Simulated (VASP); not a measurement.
# Si (P6/mmm) in VASP: further runs, part 2 of 2

VASP 6.6.1. Earlier steps stand in the parts before.

## (3) Single point, PBE (strain -0.025 along x and y, +0.025 along z, atoms carried along)

Contents of INCAR:

```
SYSTEM = Si
PREC     = Accurate       ! precision mode
ENCUT    = 520            ! plane-wave cutoff, eV
EDIFF    = 1E-6           ! SCF threshold, eV
ISMEAR   = 0              ! smearing method
SIGMA    = 0.15           ! smearing width, eV
LREAL    = .FALSE.        ! projectors in reciprocal space
LASPH    = .TRUE.         ! aspherical terms in the spheres
NELM     = 60             ! most SCF steps
ALGO     = Normal         ! electronic algorithm
ISIF     = 2              ! what is computed and relaxed
LWAVE    = .FALSE.        ! write WAVECAR
LCHARG   = .FALSE.        ! write CHGCAR
GGA      = PE             ! functional
NBANDS   = 8              ! bands
```

Contents of KPOINTS:

```
regular mesh
0
G
  24 24 20
  0 0 0
```

Contents of POSCAR:

```
Si
1.0
    2.5550292445      0.0000000000      0.0000000000
   -1.2775146223      2.2127202332      0.0000000000
    0.0000000000      0.0000000000      2.5280132497
Si
1
Direct
    0.0000000000      0.0000000000      0.0000000000
```

Potentials or basis: VASP PAW PBE potentials, release 64 (Si).

Started as:

```sh
cat potpaw_PBE.64/Si/POTCAR > POTCAR
mpirun -np 1 vasp_std > vasp.out
```

It took 26 s on 1 thread of Intel Xeon 6975P-C (Granite Rapids), shared host; peak memory 0.17 GiB.

It converged, with:

* Free energy: -5.0816 eV
* Pressure: 6.5 GPa
* Band gap on the k mesh: none (metal or under the smearing width)

Stress tensor (GPa, compression positive):
```
11.02  0.00  0.00
 0.00 11.02  0.00
 0.00  0.00 -2.69
```

Levels at points of the mesh, in eV from the Fermi level:
| k point | band 1 | band 2 | band 3 | band 4 | band 5 | band 6 |
| --- | --- | --- | --- | --- | --- | --- |
| (0.00, 0.00, 0.00) | -14.39 | 6.67 | 6.94 | 11.67 | 11.67 | 12.93 |
| (0.50, 0.00, 0.00) | -7.32 | -6.93 | 5.94 | 6.94 | 12.07 | 14.03 |
| (0.00, 0.00, 0.50) | -9.99 | -7.45 | 14.91 | 14.91 | 15.27 | 15.27 |
| (0.50, 0.00, 0.50) | -3.49 | -2.13 | -1.81 | 1.38 | 9.21 | 12.65 |

## (4) Single point, PBE (strain -0.025 along x and y, +0.050 along z, atoms carried along)

Contents of INCAR:

```
ALGO = Normal
EDIFF = 1E-6
ENCUT = 520
GGA = PE
ISIF = 2
ISMEAR = 0
LASPH = True
LCHARG = False
LREAL = False
LWAVE = False
NBANDS = 8
NELM = 100
PREC = Accurate
SIGMA = 0.15
```

Contents of KPOINTS:

```
k-points
0
Gamma
  24 24 20
```

Edit POSCAR of step 3 so:

```diff
@@ -4,3 +4,3 @@
    -1.2775146223      2.2127202332      0.0000000000
-    0.0000000000      0.0000000000      2.5280132497
+    0.0000000000      0.0000000000      2.5896721095
 Si
```

Potentials or basis: VASP PAW PBE potentials, release 64 (Si).

Started as:

```sh
cat potpaw_PBE.64/Si/POTCAR > POTCAR
mpirun -np 1 vasp_std > vasp.out
```

OUTCAR:

```text
EDIFF = 1E-6
   ENCUT = 520
   GGA = PE
   ISIF = 2
   ISMEAR = 0
   LASPH = True
   LREAL = False
   NELM = 100
   PREC = Accurate

 ion  position               nearest neighbor table
   1  0.000  0.000  0.000-

  LATTYP: Found a hexagonal cell.
 ALAT       =     2.5550292445
 C/A-ratio  =     1.0135586961

  Lattice vectors:

 A1 = (   2.5550292445,   0.0000000000,   0.0000000000)
 A2 = (  -1.2775146223,   2.2127202332,   0.0000000000)
 A3 = (   0.0000000000,   0.0000000000,   2.5896721095)
[... 436 lines left out ...]
  band No.  band energies     occupation
      1       2.1970      2.00000
      2       3.4266      2.00000
      3      14.6846      0.00000
      4      17.9424      0.00000
      5      20.8564      0.00000
      6      23.1943      0.00000
      7      26.0741      0.00000
      8      27.2317      0.00000

 [... further k-points ...]
[... 5 lines left out ...]
  --------------------------------------------------------------------------------------
  -------------------------------------------------------------------------------------
  Total        0.8853203      0.8853203     -0.7614547     -0.0000000     -0.0000000      0.0000000
  in kB       96.8821696     96.8821696    -83.3273314     -0.0000000     -0.0000000      0.0000000
  external PRESSURE =      36.8123359 kB  Pullay stress =       0.0000000 kB

 VOLUME and BASIS-vectors are now :
 -----------------------------------------------------------------------------
  energy-cutoff  :      520.00
  volume of cell :       14.64
      direct lattice vectors                 reciprocal lattice vectors
     2.555029245  0.000000000  0.000000000     0.391384953  0.225966208  0.000000000
    -1.277514622  2.212720233  0.000000000     0.000000000  0.451932416  0.000000000
     0.000000000  0.000000000  2.589672109     0.000000000  0.000000000  0.386149272

 POSITION                                       TOTAL-FORCE (eV/Angst)
 -----------------------------------------------------------------------------------
      0.00000      0.00000      0.00000        -0.000000      0.000000      0.000000
 -----------------------------------------------------------------------------------
    total drift:                               -0.000000     -0.000000      0.000000

  FREE ENERGIE OF THE ION-ELECTRON SYSTEM (eV)
  ---------------------------------------------------
  free  energy   TOTEN  =        -5.0693559737 eV

  energy  without entropy=       -5.0652143944  energy(sigma->0) =       -5.06728518
```

OSZICAR:

```text
N       E                     dE             d eps       ncg     rms          rms(c)
DAV:   1    -0.246020226868E+01   -0.24602E+01   -0.17836E+03 11520   0.377E+02
DAV:   2    -0.506080719026E+01   -0.26006E+01   -0.25039E+01 15608   0.308E+01
DAV:   3    -0.507664606873E+01   -0.15839E-01   -0.15821E-01 12416   0.251E+00
DAV:   4    -0.507666477505E+01   -0.18706E-04   -0.18705E-04 17488   0.934E-02
DAV:   5    -0.507666478100E+01   -0.59451E-08   -0.70975E-08 12592   0.963E-04    0.303E+00
DAV:   6    -0.507222787623E+01    0.44369E-02   -0.18638E-03 13696   0.207E-01    0.173E+00
DAV:   7    -0.506935008837E+01    0.28778E-02   -0.41284E-03 12832   0.323E-01    0.165E-01
DAV:   8    -0.506935651664E+01   -0.64283E-05   -0.91197E-05 15384   0.612E-02    0.221E-02
DAV:   9    -0.506935597366E+01    0.54298E-06   -0.40338E-06 13968   0.131E-02
   1 F= -.50693560E+01 E0= -.50672852E+01  d E =-.414158E-02
```

Wall time 26 s (1 thread of Intel Xeon 6975P-C (Granite Rapids), shared host); peak memory 0.17 GiB.

What came out:

```
Free energy            : -5.0694 eV
Pressure               : 3.7 GPa
Band gap on the k mesh : none (metal or under the smearing width)
```

## (5) Overview

```tsv
cell	gap on the mesh (eV)	pressure (GPa)
strain +0.000 along x and y, -0.025 along z, atoms carried along	none	6.9
strain -0.025 along x and y, +0.025 along z, atoms carried along	none	6.5
strain -0.025 along x and y, +0.050 along z, atoms carried along	none	3.7
```

Alike in all rows: task single point; level PBE; potentials or basis VASP PAW PBE potentials, release 64 (Si); no spin polarisation; k mesh 24 × 24 × 20; cutoff (eV) 520; smearing gaussian 0.15 eV.

Absolute energies hang on the potentials; compare differences alone.
